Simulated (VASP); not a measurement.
# YAu (Pm-3m) in VASP: notebook

The runs below take YAu through single point, relaxation of cell and atoms, with PBEsol.

Program: VASP 6.6.1. These are calculated values, not measurements. Logs are shortened: lines on timing, memory, paths and dates and some standing lists are left out, and cuts for length are marked.

## Step 1: The cell of the first run

Symmetry: Pm-3m, No. 221, cubic system. Conventional cell: a = 3.450 Å, b = 3.450 Å, c = 3.450 Å, α = 90.00°, β = 90.00°, γ = 90.00°. Within 3.9 Å of Y (site symmetry m-3m) lie 8 Au at 2.99 Å and 6 Y at 3.45 Å. Within 3.9 Å of Au (site symmetry m-3m) lie 8 Y at 2.99 Å and 6 Au at 3.45 Å.

## Step 2: Single point, PBEsol

The input, INCAR:

```
SYSTEM = YAu
  PREC = Accurate
  ENCUT = 520
  EDIFF = 1E-7
  ISMEAR = 1
  SIGMA = 0.1
  LREAL = .FALSE.
  LASPH = .TRUE.
  NELM = 60
  ALGO = Normal
  ISIF = 2
  LWAVE = .FALSE.
  LCHARG = .TRUE.
  GGA = PS
  LELF = .TRUE.
  LVHAR = .TRUE.
  NBANDS = 18
```

The input, KPOINTS:

```
Automatic mesh
0
G
  7 7 7
  0 0 0
```

The input, POSCAR:

```
YAu
1.0
    3.4495923620      0.0000000000      0.0000000000
    0.0000000000      3.4495923620      0.0000000000
    0.0000000000      0.0000000000      3.4495923620
Y Au
1 1
Direct
    0.5000000000      0.5000000000      0.5000000000
    0.0000000000      0.0000000000      0.0000000000
```

Potentials or basis: VASP PAW PBE potentials, release 64 (Y_sv, Au).

The run is started by

```
cat potpaw_PBE.64/Y_sv/POTCAR potpaw_PBE.64/Au/POTCAR > POTCAR
mpirun -np 1 vasp_std > vasp.out
```

OUTCAR:

```text
SYSTEM = YAu
   PREC = Accurate
   ENCUT = 520
   EDIFF = 1E-7
   ISMEAR = 1
   LREAL = .FALSE.
   LASPH = .TRUE.
   NELM = 60
   ISIF = 2
   GGA = PS

 ion  position               nearest neighbor table
   1  0.500  0.500  0.500-   2 2.99   2 2.99   2 2.99   2 2.99   2 2.99   2 2.99   2 2.99   2 2.99

   2  0.000  0.000  0.000-   1 2.99   1 2.99   1 2.99   1 2.99   1 2.99   1 2.99   1 2.99   1 2.99

  LATTYP: Found a simple cubic cell.
 ALAT       =     3.4495923620

  Lattice vectors:

 A1 = (   3.4495923620,   0.0000000000,   0.0000000000)
 A2 = (   0.0000000000,   3.4495923620,   0.0000000000)
 A3 = (   0.0000000000,   0.0000000000,   3.4495923620)

Analysis of symmetry for initial positions (statically):
=====================================================================
 Subroutine PRICEL returns:
 Original cell was already a primitive cell.

 Routine SETGRP: Setting up the symmetry group for a
 simple cubic supercell.

 Subroutine GETGRP returns: Found 48 space group operations
 (whereof 48 operations were pure point group operations)
 out of a pool of 48 trial point group operations.

The static configuration has the point symmetry O_h .

Analysis of symmetry for dynamics (positions and initial velocities):
=====================================================================
 Subroutine PRICEL returns:
 Original cell was already a primitive cell.

 Routine SETGRP: Setting up the symmetry group for a
 simple cubic supercell.

 Subroutine GETGRP returns: Found 48 space group operations
 (whereof 48 operations were pure point group operations)
 out of a pool of 48 trial point group operations.

The dynamic configuration has the point symmetry O_h .

 Subroutine INISYM returns: Found 48 space group operations
 (whereof 48 operations are pure point group operations),
 and found     1 'primitive' translations

----------------------------------------------------------------------------------------

                                     Primitive cell

  volume of cell :      41.0491

  direct lattice vectors                    reciprocal lattice vectors
     3.449592362  0.000000000  0.000000000     0.289889325  0.000000000  0.000000000
     0.000000000  3.449592362  0.000000000     0.000000000  0.289889325  0.000000000
     0.000000000  0.000000000  3.449592362     0.000000000  0.000000000  0.289889325

  length of vectors
     3.449592362  3.449592362  3.449592362     0.289889325  0.289889325  0.289889325

  position of ions in fractional coordinates (direct lattice)
     0.500000000  0.500000000  0.500000000
     0.000000000  0.000000000  0.000000000

  ion indices of the primitive-cell ions
   primitive index   ion index
                 1           1
                 2           2

----------------------------------------------------------------------------------------

 KPOINTS: Automatic mesh

Automatic generation of k-mesh.
 Grid dimensions read from file:
 generate k-points for:    7    7    7

 Generating k-lattice:

  Cartesian coordinates                     Fractional coordinates (reciprocal lattice)
     0.041412761  0.000000000  0.000000000     0.142857143  0.000000000  0.000000000
     0.000000000  0.041412761  0.000000000     0.000000000  0.142857143  0.000000000
     0.000000000  0.000000000  0.041412761     0.000000000  0.000000000  0.142857143

  Length of vectors
     0.041412761  0.041412761  0.041412761

  Shift w.r.t. Gamma in fractional coordinates (k-lattice)
     0.000000000  0.000000000  0.000000000

 Subroutine IBZKPT returns following result:
 ===========================================

 Found     20 irreducible k-points:

 Following reciprocal coordinates:
            Coordinates               Weight
  0.000000  0.000000  0.000000      1.000000
  0.142857  0.000000  0.000000      6.000000
  0.285714  0.000000  0.000000      6.000000
  0.428571  0.000000  0.000000      6.000000
  0.142857  0.142857  0.000000     12.000000
  0.285714  0.142857  0.000000     24.000000
[... 12 lines left out ...]
  0.428571  0.428571  0.285714     24.000000
  0.428571  0.428571  0.428571      8.000000
   k-points           NKPTS =     20   k-points in BZ     NKDIM =     20   number of bands    NBANDS=     18
   number of dos      NEDOS =    301   number of ions     NIONS =      2
   total plane-waves  NPLWV =  21952
   dimension x,y,z NGX =    28 NGY =   28 NGZ =   28
   dimension x,y,z NGXF=    56 NGYF=   56 NGZF=   56
   ions per type =               1   1
   NGX,Y,Z   is equivalent  to a cutoff of  13.49, 13.49, 13.49 a.u.
   NGXF,Y,Z  is equivalent  to a cutoff of  26.99, 26.99, 26.99 a.u.
 SYSTEM =  YAu
   PREC   = accura    normal or accurate (medium, high low for compatibility)
   ISTART =      0    job   : 0-new  1-cont  2-samecut
   ICHARG =      2    charge: 1-file 2-atom 10-const
   ISPIN  =      1    spin polarized calculation?
   LNONCOLLINEAR =      F non collinear calculations
   LSORBIT =      F    spin-orbit coupling
   LASPH  =      T    aspherical Exc in radial PAW
   ENCUT  =  520.0 eV  38.22 Ry    6.18 a.u.   6.41  6.41  6.41*2*pi/ulx,y,z
   NELM   =     60;   NELMIN=  2; NELMDL= -5     # of ELM steps
   EDIFF  = 0.1E-06   stopping-criterion for ELM
   LREAL  =      F    real-space projection
   EDIFFG = 0.1E-05   stopping-criterion for IOM
   NSW    =      0    number of steps for IOM
   IBRION =     -1    ionic relax: 0-MD 1-quasi-New 2-CG
   NFREE  =      0    steps in history (QN), initial steepest desc. (CG)
   ISIF   =      2    stress and relaxation
   ISYM   =      2    0-nonsym 1-usesym 2-fastsym
   POTIM  = 0.5000    time-step for ionic-motion
   TEBEG  =    0.0;   TEEND  =   0.0 temperature during run
   PSTRESS=    0.0 pullay stress
   NELECT =      22.0000    total number of electrons
   NUPDOWN=      -1.0000    fix difference up-down
   EMIN   =  10.00;   EMAX   =-10.00  energy-range for DOS
   EFERMI =   0.00;   METHOD = LEGACY
   ISMEAR =     1;   SIGMA  =   0.10  broadening in eV -4-tet -1-fermi 0-gaus
   EFERMI_NEDOS =   21; number of points for ismear=-14 and -15
   IALGO  =     38    algorithm
   IMIX   =      4    mixing-type and parameters
     AMIX     =   0.40;   BMIX     =  1.00
     AMIX_MAG =   1.60;   BMIX_MAG =  1.00
  volume/ion in A,a.u.               =      20.52       138.51
  Fermi-wavevector in a.u.,A,eV,Ry     =   1.329785  2.512928 24.059549  1.768327
  Thomas-Fermi vector in A             =   2.458921
   LORBIT       =      0    0 simple, 1 ext, 2 COOP (PROOUT), +10 PAW based schemes
   GGA     = PS    functional components
   LHFCALC =     F    Hartree Fock is set to
   AEXX    =    0.0000 exact exchange contribution
   IVDW    =     0    specifies the selected vdW correction
   LEPSILON=     F    determine dielectric tensor
   LRPA    =     F    only Hartree local field effects (RPA)
 non-spin polarized calculation
 Methfessel and Paxton  Order N= 1 SIGMA  =   0.10
  energy-cutoff  :      520.00
  volume of cell :       41.05
 maximum number of plane-waves:      1141
 NGX is ok and might be reduce to    28
   NGX = 13   NGY = 13   NGZ = 13

 number of electron      21.9999996 magnetization

 Free energy of the ion-electron system (eV)
  ---------------------------------------------------
  ext. energy  EPLUGINS =         0.00000000
  ---------------------------------------------------
  free energy    TOTEN  =       -12.34630396 eV

  energy without entropy =      -12.34870239  energy(sigma->0) =      -12.34710344

 E-fermi :   7.1270     XC(G=0): -11.6927

 val. band max:        7.0897710297   @ k =   0.4286   0.4286   0.0000
 cond. band min:       7.2184644197   @ k =   0.2857   0.1429   0.1429
 fundamental gap:      0.1286933900
 Fermi energy:         7.1269778345

 k-point     1 :       0.0000    0.0000    0.0000
  band No.  band energies     occupation
      1     -35.5363      2.00000
      2     -15.3960      2.00000
      3     -15.3960      2.00000
      4     -15.3960      2.00000
      5      -0.9715      2.00000
      6       0.8808      2.00000
[... 10 lines left out ...]
     17      13.2530      0.00000
     18      13.2530      0.00000

 k-point     2 :       0.1429    0.0000    0.0000
  band No.  band energies     occupation
      1     -35.5287      2.00000
      2     -15.4991      2.00000
      3     -15.3904      2.00000
      4     -15.3904      2.00000
      5      -0.5956      2.00000
      6       0.9701      2.00000
[... 10 lines left out ...]
     17      14.9956      0.00000
     18      14.9956      0.00000

 k-point     3 :       0.2857    0.0000    0.0000
  band No.  band energies     occupation
      1     -35.5116      2.00000
      2     -15.7226      2.00000
      3     -15.3777      2.00000
      4     -15.3777      2.00000
      5       0.3797      2.00000
      6       1.1881      2.00000
[... 10 lines left out ...]
     17      17.4034      0.00000
     18      17.4034      0.00000

 k-point     4 :       0.4286    0.0000    0.0000
  band No.  band energies     occupation
      1     -35.4978      2.00000
      2     -15.8943      2.00000
      3     -15.3675      2.00000
      4     -15.3675      2.00000
      5       1.2197      2.00000
      6       1.3846      2.00000
[... 10 lines left out ...]
     17      18.6753      0.00000
     18      18.8047      0.00000

 k-point     5 :       0.1429    0.1429    0.0000
  band No.  band energies     occupation
      1     -35.5213      2.00000
      2     -15.5034      2.00000
      3     -15.4773      2.00000
      4     -15.3838      2.00000
      5      -0.2599      2.00000
      6       1.1001      2.00000
[... 10 lines left out ...]
     17      14.2363      0.00000
     18      15.8475      0.00000

 k-point     6 :       0.2857    0.1429    0.0000
  band No.  band energies     occupation
      1     -35.5046      2.00000
      2     -15.7084      2.00000
      3     -15.4695      2.00000
      4     -15.3690      2.00000
      5       0.5568      2.00000
      6       1.3141      2.00000
[... 10 lines left out ...]
     17      15.7554      0.00000
     18      17.6685      0.00000

 k-point     7 :       0.4286    0.1429    0.0000
  band No.  band energies     occupation
      1     -35.4912      2.00000
      2     -15.8745      2.00000
      3     -15.4546      2.00000
      4     -15.3570      2.00000
      5       1.1643      2.00000
      6       1.5759      2.00000
[... 10 lines left out ...]
     17      17.1605      0.00000
     18      18.5028      0.00000

 k-point     8 :       0.2857    0.2857    0.0000
  band No.  band energies     occupation
      1     -35.4889      2.00000
      2     -15.6923      2.00000
      3     -15.6536      2.00000
      4     -15.3493      2.00000
      5       0.7952      2.00000
      6       1.4339      2.00000
[... 10 lines left out ...]
     17      14.8264      0.00000
     18      18.2482      0.00000
[... 145 lines left out ...]
     17      14.6249      0.00000
     18      17.0537      0.00000

 k-point    16 :       0.4286    0.4286    0.1429
  band No.  band energies     occupation
      1     -35.4572      2.00000
      2     -15.7887      2.00000
      3     -15.7829      2.00000
      4     -15.4052      2.00000
      5       1.0562      2.00000
      6       1.1613      2.00000
[... 10 lines left out ...]
     17      13.5407      0.00000
     18      16.3042      0.00000

 k-point    17 :       0.2857    0.2857    0.2857
  band No.  band energies     occupation
      1     -35.4665      2.00000
      2     -15.6483      2.00000
      3     -15.6327      2.00000
      4     -15.6327      2.00000
      5       1.5731      2.00000
      6       1.8859      2.00000
[... 10 lines left out ...]
     17      16.1641      0.00000
     18      16.1641      0.00000

 k-point    18 :       0.4286    0.2857    0.2857
  band No.  band energies     occupation
      1     -35.4540      2.00000
      2     -15.7910      2.00000
      3     -15.6210      2.00000
      4     -15.6155      2.00000
      5       1.4268      2.00000
      6       1.7172      2.00000
[... 10 lines left out ...]
     17      14.4976      0.00000
     18      17.3425      0.00000

 k-point    19 :       0.4286    0.4286    0.2857
  band No.  band energies     occupation
      1     -35.4417      2.00000
      2     -15.7705      2.00000
      3     -15.7685      2.00000
      4     -15.6032      2.00000
      5       1.4497      2.00000
      6       1.7452      2.00000
[... 10 lines left out ...]
     17      14.4815      0.00000
     18      16.4587      0.00000

 k-point    20 :       0.4286    0.4286    0.4286
  band No.  band energies     occupation
      1     -35.4292      2.00000
      2     -15.7569      2.00000
      3     -15.7569      2.00000
      4     -15.7553      2.00000
      5       1.6520      2.00000
      6       1.7857      2.00000
[... 10 lines left out ...]
     17      15.6291      0.00000
     18      15.6291      0.00000

------------------------ aborting loop because EDIFF is reached ----------------------------------------

  FORCE on cell =-STRESS in cart. coord.  units (eV):
  Direction    XX          YY          ZZ          XY          YZ          ZX
  --------------------------------------------------------------------------------------
  -------------------------------------------------------------------------------------
  Total        2.4955838      2.4955838      2.4955838      0.0000000      0.0000000      0.0000000
  in kB       97.4045848     97.4045848     97.4045848      0.0000000      0.0000000      0.0000000
  external PRESSURE =      97.4045848 kB  Pullay stress =       0.0000000 kB

 VOLUME and BASIS-vectors are now :
 -----------------------------------------------------------------------------
  energy-cutoff  :      520.00
  volume of cell :       41.05
      direct lattice vectors                 reciprocal lattice vectors
     3.449592362  0.000000000  0.000000000     0.289889325  0.000000000  0.000000000
     0.000000000  3.449592362  0.000000000     0.000000000  0.289889325  0.000000000
     0.000000000  0.000000000  3.449592362     0.000000000  0.000000000  0.289889325

 POSITION                                       TOTAL-FORCE (eV/Angst)
 -----------------------------------------------------------------------------------
      1.72480      1.72480      1.72480         0.000000      0.000000      0.000000
      0.00000      0.00000      0.00000         0.000000      0.000000      0.000000
 -----------------------------------------------------------------------------------
    total drift:                                0.000000      0.000000      0.000000

  FREE ENERGIE OF THE ION-ELECTRON SYSTEM (eV)
  ---------------------------------------------------
  free  energy   TOTEN  =       -12.3463039634 eV

  energy  without entropy=      -12.3487023879  energy(sigma->0) =      -12.34710344
```

Run time: 30 s. Hardware: 1 thread of Intel Xeon Platinum 8488C (Sapphire Rapids), shared host; peak memory 0.18 GiB.

Results:

- Free energy: -12.3463 eV
- Pressure: 9.7 GPa
- Band gap on the k mesh: zero (bands 11 and 12 overlap by 2.65 eV)

Caveat: the cell stands under pressure; the PAW data sets were made with another functional, which shifts forces and pressure a little; spin-orbit coupling is left out, which moves the levels of the heavy elements.

## Step 3: Single point, PBEsol

This run uses another cell than the first one, of 22.38 Å³/atom.

The input, INCAR:

```
SYSTEM = YAu
ALGO     = Normal         ! electronic algorithm
EDIFF    = 1E-6           ! SCF threshold, eV
ENCUT    = 520            ! plane-wave cutoff, eV
GGA      = PS             ! functional
ISIF     = 2              ! what is computed and relaxed
ISMEAR   = 1              ! smearing method
LASPH    = .True.         ! aspherical terms in the spheres
LCHARG   = .False.        ! write CHGCAR
LREAL    = .False.        ! projectors in reciprocal space
LWAVE    = .False.        ! write WAVECAR
NBANDS   = 18             ! bands
NELM     = 100            ! most SCF steps
PREC     = Accurate       ! precision mode
SIGMA    = 0.1            ! smearing width, eV
```

The input, KPOINTS:

```
k-points
0
Gamma
  7 7 7
  0 0 0
```

The input, POSCAR:

```
YAu
1.0
    3.5508155885      0.0000000000      0.0000000000
    0.0000000000      3.5508155885      0.0000000000
    0.0000000000      0.0000000000      3.5508155885
Y Au
1 1
Direct
    0.5000000000      0.5000000000      0.5000000000
    0.0000000000      0.0000000000      0.0000000000
```

Potentials or basis: VASP PAW PBE potentials, release 64 (Y_sv, Au).

The run is started by

```
cat potpaw_PBE.64/Y_sv/POTCAR potpaw_PBE.64/Au/POTCAR > POTCAR
mpirun -np 1 vasp_std > vasp.out
```

Run time: 17 s. Hardware: 1 thread of Intel Xeon Platinum 8488C (Sapphire Rapids), shared host; peak memory 0.18 GiB.

It converged, with:

- Free energy: -12.4486 eV
- Pressure: -0.2 GPa
- Band gap on the k mesh: zero (bands 11 and 12 overlap by 2.36 eV)

Levels at points of the mesh, in eV from the Fermi level:
| k point | band 8 | band 9 | band 10 | band 11 | band 12 | band 13 | band 14 | band 15 |
| --- | --- | --- | --- | --- | --- | --- | --- | --- |
| (0.00, 0.00, 0.00) | -4.42 | -4.42 | -4.42 | 0.96 | 0.96 | 4.58 | 4.58 | 4.58 |

Caveat: the PAW data sets were made with another functional, which shifts forces and pressure a little; spin-orbit coupling is left out, which moves the levels of the heavy elements.

(Continued in part 2 of 2.)
